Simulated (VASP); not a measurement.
# NbRu (P4/mmm) in VASP: relaxation of shape and atoms at fixed volume with r2SCAN

Aim: the relaxation of shape and atoms at fixed volume of NbRu with r2SCAN.

Program: VASP 6.6.1. These are calculated values, not measurements. Logs are shortened: lines on timing, memory, paths and dates and some standing lists are left out, and cuts for length are marked.

## (1) The cell of the first run

Symmetry: P4/mmm, No. 123, tetragonal system. Conventional cell: a = 3.017 Å, b = 3.017 Å, c = 3.362 Å, α = 90.00°, β = 90.00°, γ = 90.00°. Nb (site symmetry 4/mmm) has 8 Ru at 2.72 Å and 6 Nb at 3.02 to 3.36 Å within 3.6 Å. Ru (site symmetry 4/mmm) has 8 Nb at 2.72 Å and 6 Ru at 3.02 to 3.36 Å within 3.6 Å.

## (2) Relaxation of shape and atoms at fixed volume, r2SCAN (15.31 Å³/atom)

Input file POSCAR:

```
NbRu
1.0
    3.0172105073      0.0000000000      0.0000000000
    0.0000000000      3.0172105073      0.0000000000
    0.0000000000      0.0000000000      3.3624742341
Nb Ru
1 1
Direct
    0.0000000000      0.0000000000      0.0000000000
    0.5000000000      0.5000000000      0.5000000000
```

Input file INCAR.step1:

```
SYSTEM = NbRu
PREC     = Accurate       ! precision mode
ENCUT    = 600            ! plane-wave cutoff, eV
ISMEAR   = 0              ! smearing method
SIGMA    = 0.1            ! smearing width, eV
LREAL    = .FALSE.        ! projectors in reciprocal space
LASPH    = .TRUE.         ! aspherical terms in the spheres
NELM     = 100            ! most SCF steps
GGA      = PE             ! functional
ALGO     = Normal         ! electronic algorithm
EDIFF    = 1E-4           ! SCF threshold, eV
LWAVE    = .TRUE.         ! write WAVECAR
LCHARG   = .FALSE.        ! write CHGCAR
```

Input file INCAR.step2:

```
SYSTEM = NbRu
PREC     = Accurate       ! precision mode
ENCUT    = 600            ! plane-wave cutoff, eV
EDIFF    = 1E-7           ! SCF threshold, eV
ISMEAR   = 0              ! smearing method
SIGMA    = 0.1            ! smearing width, eV
LREAL    = .FALSE.        ! projectors in reciprocal space
LASPH    = .TRUE.         ! aspherical terms in the spheres
NELM     = 100            ! most SCF steps
ALGO     = Normal         ! electronic algorithm
ISIF     = 4              ! what is computed and relaxed
LWAVE    = .FALSE.        ! write WAVECAR
LCHARG   = .FALSE.        ! write CHGCAR
METAGGA  = R2SCAN         ! meta-GGA
LMIXTAU  = .TRUE.       
IBRION   = 2              ! ionic algorithm
NSW      = 50             ! ionic steps
EDIFFG   = -0.01          ! ionic threshold
ISTART   = 1
```

Input file KPOINTS:

```
Automatic mesh
0
G
  14 14 12
  0 0 0
```

Potentials or basis: VASP PAW PBE potentials, release 64 (Nb_sv, Ru_pv).

On the command line:

```console
> cat potpaw_PBE.64/Nb_sv/POTCAR potpaw_PBE.64/Ru_pv/POTCAR > POTCAR
> cp INCAR.step1 INCAR
> mpirun -np 1 vasp_std > vasp.out
> cp INCAR.step2 INCAR
> mpirun -np 1 vasp_std > vasp.out
```

OUTCAR:

```text
SYSTEM = NbRu
   PREC = Accurate
   ENCUT = 600
   EDIFF = 1E-7
   ISMEAR = 0
   LREAL = .FALSE.
   LASPH = .TRUE.
   NELM = 100
   ISIF = 4
   METAGGA = R2SCAN
   IBRION = 2
   NSW = 50
   EDIFFG = -0.01
   ISTART = 1

 ion  position               nearest neighbor table
   1  0.000  0.000  0.000-   2 2.72   2 2.72   2 2.72   2 2.72   2 2.72   2 2.72   2 2.72   2 2.72

   2  0.500  0.500  0.500-   1 2.72   1 2.72   1 2.72   1 2.72   1 2.72   1 2.72   1 2.72   1 2.72

  LATTYP: Found a simple tetragonal cell.
 ALAT       =     3.0172105073
 C/A-ratio  =     1.1144314346

  Lattice vectors:

 A1 = (   3.0172105073,   0.0000000000,   0.0000000000)
 A2 = (   0.0000000000,   3.0172105073,   0.0000000000)
 A3 = (   0.0000000000,   0.0000000000,   3.3624742341)

Analysis of symmetry for initial positions (statically):
=====================================================================
 Subroutine PRICEL returns:
 Original cell was already a primitive cell.

 Routine SETGRP: Setting up the symmetry group for a
 simple tetragonal supercell.

 Subroutine GETGRP returns: Found 16 space group operations
 (whereof 16 operations were pure point group operations)
 out of a pool of 16 trial point group operations.

The static configuration has the point symmetry D_4h.

Analysis of symmetry for dynamics (positions and initial velocities):
=====================================================================
 Subroutine PRICEL returns:
 Original cell was already a primitive cell.

 Routine SETGRP: Setting up the symmetry group for a
 simple tetragonal supercell.

 Subroutine GETGRP returns: Found 16 space group operations
 (whereof 16 operations were pure point group operations)
 out of a pool of 16 trial point group operations.

The dynamic configuration has the point symmetry D_4h.

 Subroutine INISYM returns: Found 16 space group operations
 (whereof 16 operations are pure point group operations),
 and found     1 'primitive' translations

----------------------------------------------------------------------------------------

                                     Primitive cell

  volume of cell :      30.6105

  direct lattice vectors                    reciprocal lattice vectors
     3.017210507  0.000000000  0.000000000     0.331431963  0.000000000  0.000000000
     0.000000000  3.017210507  0.000000000     0.000000000  0.331431963  0.000000000
     0.000000000  0.000000000  3.362474234     0.000000000  0.000000000  0.297400048

  length of vectors
     3.017210507  3.017210507  3.362474234     0.331431963  0.331431963  0.297400048

  position of ions in fractional coordinates (direct lattice)
     0.000000000  0.000000000  0.000000000
     0.500000000  0.500000000  0.500000000

  ion indices of the primitive-cell ions
   primitive index   ion index
                 1           1
                 2           2

----------------------------------------------------------------------------------------

 KPOINTS: Automatic mesh

Automatic generation of k-mesh.
 Grid dimensions read from file:
 generate k-points for:   14   14   12

 Generating k-lattice:

  Cartesian coordinates                     Fractional coordinates (reciprocal lattice)
     0.023673712  0.000000000  0.000000000     0.071428571  0.000000000  0.000000000
     0.000000000  0.023673712  0.000000000     0.000000000  0.071428571  0.000000000
     0.000000000  0.000000000  0.024783337     0.000000000  0.000000000  0.083333333

  Length of vectors
     0.023673712  0.023673712  0.024783337

  Shift w.r.t. Gamma in fractional coordinates (k-lattice)
     0.000000000  0.000000000  0.000000000

 Subroutine IBZKPT returns following result:
 ===========================================

 Found    252 irreducible k-points:

 Following reciprocal coordinates:
            Coordinates               Weight
  0.000000  0.000000  0.000000      1.000000
  0.071429  0.000000  0.000000      4.000000
  0.142857  0.000000  0.000000      4.000000
  0.214286  0.000000  0.000000      4.000000
  0.285714  0.000000  0.000000      4.000000
  0.357143  0.000000  0.000000      4.000000
[... 16 lines left out ...]
  0.285714  0.214286  0.000000      8.000000
  0.357143  0.214286  0.000000      8.000000
 [... further k-points ...]
   k-points           NKPTS =    252   k-points in BZ     NKDIM =    252   number of bands    NBANDS=     17
   number of dos      NEDOS =    301   number of ions     NIONS =      2
   total plane-waves  NPLWV =  16128
   dimension x,y,z NGX =    24 NGY =   24 NGZ =   28
   dimension x,y,z NGXF=    48 NGYF=   48 NGZF=   56
   ions per type =               1   1
   NGX,Y,Z   is equivalent  to a cutoff of  13.22, 13.22, 13.84 a.u.
   NGXF,Y,Z  is equivalent  to a cutoff of  26.45, 26.45, 27.69 a.u.
 SYSTEM =  NbRu
   PREC   = accura    normal or accurate (medium, high low for compatibility)
   ISTART =      1    job   : 0-new  1-cont  2-samecut
   ICHARG =      0    charge: 1-file 2-atom 10-const
   ISPIN  =      1    spin polarized calculation?
   LNONCOLLINEAR =      F non collinear calculations
   LSORBIT =      F    spin-orbit coupling
   LASPH  =      T    aspherical Exc in radial PAW
   ENCUT  =  600.0 eV  44.10 Ry    6.64 a.u.   6.03  6.03  6.72*2*pi/ulx,y,z
   NELM   =    100;   NELMIN=  2; NELMDL=  0     # of ELM steps
   EDIFF  = 0.1E-06   stopping-criterion for ELM
   LREAL  =      F    real-space projection
   EDIFFG = -.1E-01   stopping-criterion for IOM
   NSW    =     50    number of steps for IOM
   IBRION =      2    ionic relax: 0-MD 1-quasi-New 2-CG
   NFREE  =      1    steps in history (QN), initial steepest desc. (CG)
   ISIF   =      4    stress and relaxation
   ISYM   =      2    0-nonsym 1-usesym 2-fastsym
   POTIM  = 0.5000    time-step for ionic-motion
   TEBEG  =    0.0;   TEEND  =   0.0 temperature during run
   PSTRESS=    0.0 pullay stress
   NELECT =      27.0000    total number of electrons
   NUPDOWN=      -1.0000    fix difference up-down
   EMIN   =  10.00;   EMAX   =-10.00  energy-range for DOS
   EFERMI =   0.00;   METHOD = LEGACY
   ISMEAR =     0;   SIGMA  =   0.10  broadening in eV -4-tet -1-fermi 0-gaus
   EFERMI_NEDOS =   21; number of points for ismear=-14 and -15
   IALGO  =     38    algorithm
   IMIX   =      4    mixing-type and parameters
     AMIX     =   0.40;   BMIX     =  1.00
     AMIX_MAG =   1.60;   BMIX_MAG =  1.00
  volume/ion in A,a.u.               =      15.31       103.28
  Fermi-wavevector in a.u.,A,eV,Ry     =   1.570023  2.966913 33.537984  2.464972
  Thomas-Fermi vector in A             =   2.671818
   LORBIT       =      0    0 simple, 1 ext, 2 COOP (PROOUT), +10 PAW based schemes
   METAGGA = R2SCAN    functional components
   LHFCALC =     F    Hartree Fock is set to
   AEXX    =    0.0000 exact exchange contribution
   IVDW    =     0    specifies the selected vdW correction
   LEPSILON=     F    determine dielectric tensor
   LRPA    =     F    only Hartree local field effects (RPA)
 conjugate gradient relaxation of ions
 non-spin polarized calculation
 Gauss-broadening in eV      SIGMA  =   0.10
  energy-cutoff  :      600.00
  volume of cell :       30.61
 maximum number of plane-waves:      1046
   NGX = 13   NGY = 13   NGZ = 13

 number of electron      27.0000001 magnetization

 Free energy of the ion-electron system (eV)
  ---------------------------------------------------
  ext. energy  EPLUGINS =         0.00000000
  ---------------------------------------------------
  free energy    TOTEN  =       -50.72015422 eV

  energy without entropy =      -50.70911170  energy(sigma->0) =      -50.71463296

 E-fermi :  12.9632     XC(G=0): -14.6041

 val. band max:       12.9630800172   @ k =   0.3571   0.0714   0.0833
 cond. band min:      12.9635053175   @ k =   0.4286   0.3571   0.0000
 fundamental gap:      0.0004253002
 Fermi energy:        12.9632375118

 k-point     1 :       0.0000    0.0000    0.0000
  band No.  band energies     occupation
      1     -44.3139      2.00000
      2     -31.3695      2.00000
      3     -31.2958      2.00000
      4     -31.2958      2.00000
      5     -19.5289      2.00000
      6     -19.3476      2.00000
[... 9 lines left out ...]
     16      16.8814      0.00000
     17      17.0187      0.00000

 k-point     2 :       0.0714    0.0000    0.0000
  band No.  band energies     occupation
      1     -44.3111      2.00000
      2     -31.3679      2.00000
      3     -31.3048      2.00000
      4     -31.2946      2.00000
      5     -19.5283      2.00000
      6     -19.3822      2.00000
[... 9 lines left out ...]
     16      16.4678      0.00000
     17      16.5894      0.00000

 k-point     3 :       0.1429    0.0000    0.0000
  band No.  band energies     occupation
      1     -44.3033      2.00000
      2     -31.3634      2.00000
      3     -31.3299      2.00000
      4     -31.2911      2.00000
      5     -19.5266      2.00000
      6     -19.4781      2.00000
[... 9 lines left out ...]
     16      15.4263      0.00000
     17      15.8986      0.00000

 k-point     4 :       0.2143    0.0000    0.0000
  band No.  band energies     occupation
      1     -44.2919      2.00000
      2     -31.3660      2.00000
      3     -31.3569      2.00000
      4     -31.2862      2.00000
      5     -19.6145      2.00000
      6     -19.5241      2.00000
[... 9 lines left out ...]
     16      14.6106      0.00000
     17      15.0927      0.00000

 k-point     5 :       0.2857    0.0000    0.0000
  band No.  band energies     occupation
      1     -44.2793      2.00000
      2     -31.4058      2.00000
      3     -31.3497      2.00000
      4     -31.2807      2.00000
      5     -19.7629      2.00000
      6     -19.5214      2.00000
[... 9 lines left out ...]
     16      14.3425      0.00000
     17      14.8998      0.00000

 k-point     6 :       0.3571    0.0000    0.0000
  band No.  band energies     occupation
      1     -44.2679      2.00000
      2     -31.4415      2.00000
      3     -31.3431      2.00000
      4     -31.2758      2.00000
      5     -19.8942      2.00000
      6     -19.5190      2.00000
[... 9 lines left out ...]
     16      13.7407      0.00000
     17      15.1523      0.00000
[... 281 lines left out ...]
 k-point    21 :       0.5000    0.1429    0.0000
  band No.  band energies     occupation
      1     -44.2447      2.00000
      2     -31.4765      2.00000
      3     -31.3329      2.00000
      4     -31.3119      2.00000
      5     -19.9883      2.00000
      6     -19.5021      2.00000
[... 9 lines left out ...]
     16      13.8629      0.00000
     17      15.4595      0.00000

 k-point    22 :       0.2143    0.2143    0.0000
  band No.  band energies     occupation
      1     -44.2684      2.00000
      2     -31.3695      2.00000
      3     -31.3539      2.00000
      4     -31.3459      2.00000
      5     -19.6113      2.00000
      6     -19.5586      2.00000
[... 9 lines left out ...]
     16      13.9158      0.00000
     17      14.4407      0.00000

 k-point    23 :       0.2857    0.2143    0.0000
  band No.  band energies     occupation
      1     -44.2549      2.00000
      2     -31.4058      2.00000
      3     -31.3580      2.00000
      4     -31.3396      2.00000
      5     -19.7278      2.00000
      6     -19.5638      2.00000
[... 9 lines left out ...]
     16      14.0349      0.00000
     17      14.6484      0.00000

 k-point    24 :       0.3571    0.2143    0.0000
  band No.  band energies     occupation
      1     -44.2427      2.00000
      2     -31.4432      2.00000
      3     -31.3567      2.00000
      4     -31.3339      2.00000
      5     -19.8475      2.00000
      6     -19.5515      2.00000
[... 9 lines left out ...]
     16      14.1859      0.00000
     17      15.1182      0.00000

 [... further k-points ...]

------------------------ aborting loop because EDIFF is reached ----------------------------------------

  FORCE on cell =-STRESS in cart. coord.  units (eV):
  Direction    XX          YY          ZZ          XY          YZ          ZX
  --------------------------------------------------------------------------------------
  -------------------------------------------------------------------------------------
  Total        1.6285894      1.6285894      1.6299833      0.0000000      0.0000000      0.0000000
  in kB       85.2416781     85.2416781     85.3146371      0.0000000      0.0000000      0.0000000
  external PRESSURE =      85.2659978 kB  Pullay stress =       0.0000000 kB

 VOLUME and BASIS-vectors are now :
 -----------------------------------------------------------------------------
  energy-cutoff  :      600.00
  volume of cell :       30.61
      direct lattice vectors                 reciprocal lattice vectors
     3.017210507  0.000000000  0.000000000     0.331431963  0.000000000  0.000000000
     0.000000000  3.017210507  0.000000000     0.000000000  0.331431963  0.000000000
     0.000000000  0.000000000  3.362474234     0.000000000  0.000000000  0.297400048

 POSITION                                       TOTAL-FORCE (eV/Angst)
 -----------------------------------------------------------------------------------
      0.00000      0.00000      0.00000         0.000000      0.000000      0.000000
      1.50861      1.50861      1.68124         0.000000      0.000000      0.000000
 -----------------------------------------------------------------------------------
    total drift:                                0.000000      0.000000     -0.000000

  FREE ENERGIE OF THE ION-ELECTRON SYSTEM (eV)
  ---------------------------------------------------
  free  energy   TOTEN  =       -50.7201542173 eV

  energy  without entropy=      -50.7091117014  energy(sigma->0) =      -50.71463296

 reached required accuracy - stopping structural energy minimisation
```

It took 12 min on 1 thread of Oxide Virtual Turin-like, shared host; peak memory 0.26 GiB.

What came out:

| Property | Result |
| --- | --- |
| Free energy | -50.7202 eV |
| Pressure after relaxing | 8.5 GPa |
| Band gap on the k mesh | zero (an odd number of electrons rules out a gap without spin polarisation) |

Final structure:
```xyz
2
Lattice="3.0172 0.0000 0.0000 0.0000 3.0172 0.0000 0.0000 0.0000 3.3625" Properties=species:S:1:pos:R:3 pbc="T T T"
Nb    0.0000    0.0000    0.0000
Ru    1.5086    1.5086    1.6812
```

Levels at points of the mesh, in eV from the Fermi level:
| k point | band 9 | band 10 | band 11 | band 12 | band 13 | band 14 | band 15 | band 16 | band 17 |
| --- | --- | --- | --- | --- | --- | --- | --- | --- | --- |
| (0.00, 0.00, 0.00) | -6.20 | -5.96 | -2.54 | -2.54 | -1.58 | 0.36 | 1.79 | 3.92 | 4.06 |
| (0.50, 0.00, 0.00) | -3.98 | -3.77 | -2.71 | -2.23 | -2.09 | -1.29 | -0.95 | 0.25 | 1.98 |
| (0.50, 0.50, 0.00) | -6.00 | -4.90 | -4.90 | 0.54 | 1.31 | 1.97 | 1.97 | 2.84 | 4.41 |
| (0.00, 0.00, 0.50) | -4.58 | -4.11 | -2.78 | -1.87 | -1.87 | -0.87 | 0.27 | 0.53 | 0.53 |
| (0.50, 0.00, 0.50) | -5.84 | -3.71 | -3.65 | -0.82 | 0.76 | 0.89 | 1.01 | 1.20 | 3.79 |
| (0.50, 0.50, 0.50) | -3.45 | -3.45 | -3.43 | -2.77 | -2.77 | -0.22 | 0.58 | 3.44 | 4.48 |

Caveat: the relaxation stopped at its first step, so nothing moved; the PAW data sets were made with another functional, which shifts forces and pressure a little.
